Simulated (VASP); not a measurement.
# Cr2B (I4/mcm) in VASP: reference runs, part 2 of 2

VASP 6.6.1. The steps go on from the part before.

## Step 3: Single point, PBE, collinear spin, ferromagnetic start (atoms moved at random, drawn with an rms of 0.05 Å)

File INCAR:

```
SYSTEM = Cr2B
PREC = Accurate ; ENCUT = 520
EDIFF = 1E-7 ; ISMEAR = -1
SIGMA = 0.05 ; LREAL = .False.
LASPH = .True. ; NELM = 120
ALGO = Normal ; ISIF = 2
LWAVE = .False. ; LCHARG = .True.
ISPIN = 2 ; MAGMOM = 3 3 3 3 0 0
LORBIT = 11 ; LMAXMIX = 4
GGA = PE ; LELF = .True.
LVHAR = .True. ; NBANDS = 40
```

File KPOINTS:

```
Automatic mesh
0
Gamma
  8 8 8
  0 0 0
```

File POSCAR:

```
Cr2B
1.0
   -2.5925000000      2.5925000000      2.1580000000
    2.5925000000     -2.5925000000      2.1580000000
    2.5925000000      2.5925000000     -2.1580000000
Cr B
4 2
Direct
    0.8390930000      0.6581300000      0.4991150000
    0.3460680000      0.8491580000      0.1841080000
    0.1752970000      0.3519190000      0.5066160000
    0.6682820000      0.1597560000      0.8458640000
    0.7558050000      0.7612300000      0.0045720000
    0.2594300000      0.2607600000      0.0044150000
```

Potentials or basis: VASP PAW PBE potentials, release 64 (Cr_pv, B).

The run is started by

```
$ cat potpaw_PBE.64/Cr_pv/POTCAR potpaw_PBE.64/B/POTCAR > POTCAR
$ mpirun -np 1 vasp_std > vasp.out
```

OUTCAR:

```text
SYSTEM = Cr2B
   PREC = Accurate
   ENCUT = 520
   EDIFF = 1E-7
   ISMEAR = -1
   LREAL = .False.
   LASPH = .True.
   NELM = 120
   ISIF = 2
   ISPIN = 2
   LORBIT = 11
   GGA = PE

 ion  position               nearest neighbor table
   1  0.839  0.658  0.499-   6 2.20   5 2.23   5 2.24   6 2.26   3 2.36   3 2.48   3 2.57   4 2.68
                             2 2.69   2 2.73   4 2.75   2 2.76   2 2.77   4 2.77   4 2.80
   2  0.346  0.849  0.184-   5 2.22   6 2.23   6 2.23   5 2.23   4 2.43   4 2.44   4 2.54   1 2.69
                             3 2.72   1 2.73   3 2.74   3 2.75   3 2.76   1 2.76   1 2.77
   3  0.175  0.352  0.507-   5 2.20   6 2.22   6 2.22   5 2.23   1 2.36   1 2.48   1 2.57   4 2.68
                             4 2.68   2 2.72   2 2.74   2 2.75   2 2.76   4 2.80   4 2.81
   4  0.668  0.160  0.846-   5 2.13   6 2.20   6 2.21   5 2.28   2 2.43   2 2.44   2 2.54   1 2.68
                             3 2.68   3 2.68   1 2.75   1 2.77   3 2.80   1 2.80   3 2.81
   5  0.756  0.761  0.005-   4 2.13   6 2.15   6 2.17   3 2.20   2 2.22   2 2.23   3 2.23   1 2.23
                             1 2.24   4 2.28
   6  0.259  0.261  0.004-   5 2.15   5 2.17   1 2.20   4 2.20   4 2.21   3 2.22   3 2.22   2 2.23
                             2 2.23   1 2.26

  LATTYP: Found a body centered tetragonal cell.
 ALAT       =     5.1850000000
 C/A-ratio  =     0.8324011572

  Lattice vectors:

 A1 = (  -2.5925000000,   2.5925000000,   2.1580000000)
 A2 = (   2.5925000000,  -2.5925000000,   2.1580000000)
 A3 = (   2.5925000000,   2.5925000000,  -2.1580000000)

Analysis of symmetry for initial positions (statically):
=====================================================================
 Subroutine PRICEL returns:
 Original cell was already a primitive cell.

 Routine SETGRP: Setting up the symmetry group for a
 body centered tetragonal supercell.

 Subroutine GETGRP returns: Found  1 space group operations
 (whereof  1 operations were pure point group operations)
 out of a pool of 16 trial point group operations.

The static configuration has the point symmetry C_1 .

Analysis of symmetry for dynamics (positions and initial velocities):
=====================================================================
 Subroutine PRICEL returns:
[... 1197 lines left out ...]

 [... further k-points ...]

 spin component 2

 k-point     1 :       0.0000    0.0000    0.0000
  band No.  band energies     occupation
      1     -32.9320      1.00000
      2     -32.8790      1.00000
      3     -32.8625      1.00000
      4     -32.8394      1.00000
      5     -32.8086      1.00000
      6     -32.7845      1.00000
[... 997 lines left out ...]
     38      15.4098      0.00000
     39      16.6599      0.00000

 [... further k-points ...]

 [bands above 39 left out]

------------------------ aborting loop because EDIFF is reached ----------------------------------------

  FORCE on cell =-STRESS in cart. coord.  units (eV):
  Direction    XX          YY          ZZ          XY          YZ          ZX
  --------------------------------------------------------------------------------------
  -------------------------------------------------------------------------------------
  Total       -3.2628431     -2.5611295     -2.8226566     -0.1412252     -0.0339355      0.0215452
  in kB      -90.1068513    -70.7282893    -77.9506360     -3.9000839     -0.9371648      0.5949933
  external PRESSURE =     -79.5952589 kB  Pullay stress =       0.0000000 kB

 VOLUME and BASIS-vectors are now :
 -----------------------------------------------------------------------------
  energy-cutoff  :      520.00
  volume of cell :       58.02
      direct lattice vectors                 reciprocal lattice vectors
    -2.592500000  2.592500000  2.158000000     0.000000000  0.192864031  0.231696015
     2.592500000 -2.592500000  2.158000000     0.192864031  0.000000000  0.231696015
     2.592500000  2.592500000 -2.158000000     0.192864031  0.192864031  0.000000000

 POSITION                                       TOTAL-FORCE (eV/Angst)
 -----------------------------------------------------------------------------------
      0.82481      1.76310      2.15392         0.853910     -0.084977      0.288216
      1.78156     -0.82696      2.18199        -0.402390     -0.176384     -0.257072
      1.77129      0.85551      0.04445        -0.450053      0.371948     -0.562063
      0.87455      3.51126     -0.03847         0.310948     -0.639159      0.934147
      0.02592     -0.00221      3.26390        -0.274536      0.615136     -0.244300
      0.01489      0.00800      1.11304        -0.037879     -0.086565     -0.158929
 -----------------------------------------------------------------------------------
    total drift:                               -0.000587      0.000279     -0.000232

  FREE ENERGIE OF THE ION-ELECTRON SYSTEM (eV)
  ---------------------------------------------------
  free  energy   TOTEN  =       -53.6468153555 eV

  energy  without entropy=      -53.6022387473  energy(sigma->0) =      -53.62452705

 total charge

# of ion       s       p       d       tot
------------------------------------------
    1        0.392   6.428   4.228  11.048
    2        0.392   6.429   4.225  11.047
    3        0.394   6.432   4.234  11.060
    4        0.394   6.438   4.242  11.074
    5        0.697   1.159   0.000   1.856
    6        0.696   1.157   0.000   1.853
--------------------------------------------------
tot          2.966  28.041  16.930  47.937

 magnetization (x)

# of ion       s       p       d       tot
------------------------------------------
    1        0.000   0.000   0.000   0.000
    2        0.000   0.000   0.000   0.000
    3       -0.000  -0.000  -0.000  -0.000
    4       -0.000  -0.000  -0.000  -0.000
    5       -0.000  -0.000   0.000  -0.000
    6       -0.000  -0.000   0.000  -0.000
--------------------------------------------------
tot         -0.000  -0.000   0.000   0.000
```

OSZICAR:

```text
N       E                     dE             d eps       ncg     rms          rms(c)
DAV:   1     0.662503302577E+03    0.66250E+03   -0.29646E+04 41648   0.165E+03
DAV:   2    -0.213673047594E+02   -0.68387E+03   -0.65351E+03 41696   0.503E+02
[... 12 lines left out ...]
DAV:  15    -0.536468206962E+02    0.10226E-03   -0.76963E-04 48696   0.249E-01    0.513E-02
DAV:  16    -0.536468221320E+02   -0.14358E-05   -0.55277E-05 64896   0.474E-02    0.329E-02
DAV:  17    -0.536468177791E+02    0.43529E-05   -0.74624E-06 47904   0.208E-02    0.112E-02
DAV:  18    -0.536468154828E+02    0.22963E-05   -0.17383E-06 47976   0.107E-02    0.352E-03
DAV:  19    -0.536468153161E+02    0.16667E-06   -0.13312E-07 29312   0.332E-03    0.116E-03
DAV:  20    -0.536468153555E+02   -0.39405E-07   -0.34108E-08 31528   0.126E-03
   1 F= -.53646815E+02 E0= -.53624527E+02  d E =-.445766E-01  mag=     0.0000
```

stdout:

```text
POSCAR found type information on POSCAR CrB
 POSCAR found :  2 types and       6 ions
 scaLAPACK will be used
 LDA part: xc-table for (Slater+PW92), standard interpolation
 POSCAR, INCAR and KPOINTS ok, starting setup
 FFT: planning ... GRIDC
 FFT: planning ... GRID_SOFT
 FFT: planning ... GRID
 WAVECAR not read
 entering main loop
```

It took 20 min on 1 thread of Intel Xeon Platinum 8488C (Sapphire Rapids), shared host; peak memory 0.81 GiB.

What came out:

- Free energy: -53.6468 eV
- Pressure: -8.0 GPa
- Largest force: 1.174 eV/Å
- Band gap on the k mesh: none (metal or under the smearing width)
- Net moment: 0.00 μB per cell
- Valence electrons inside the program's atomic spheres: Cr 11.05, 11.06, 11.07; B 1.86, 1.85

Forces in eV/Å, atoms in the order of the input:
```
Cr   0.854 -0.085  0.288
Cr  -0.402 -0.176 -0.257
Cr  -0.450  0.372 -0.562
Cr   0.311 -0.639  0.934
B   -0.275  0.615 -0.244
B   -0.038 -0.087 -0.159
```

Stress tensor (GPa, compression positive):
```
-9.01 -0.39  0.06
-0.39 -7.07 -0.09
 0.06 -0.09 -7.80
```

Caveat: the starting moments collapsed, and a magnetic state may lie lower.
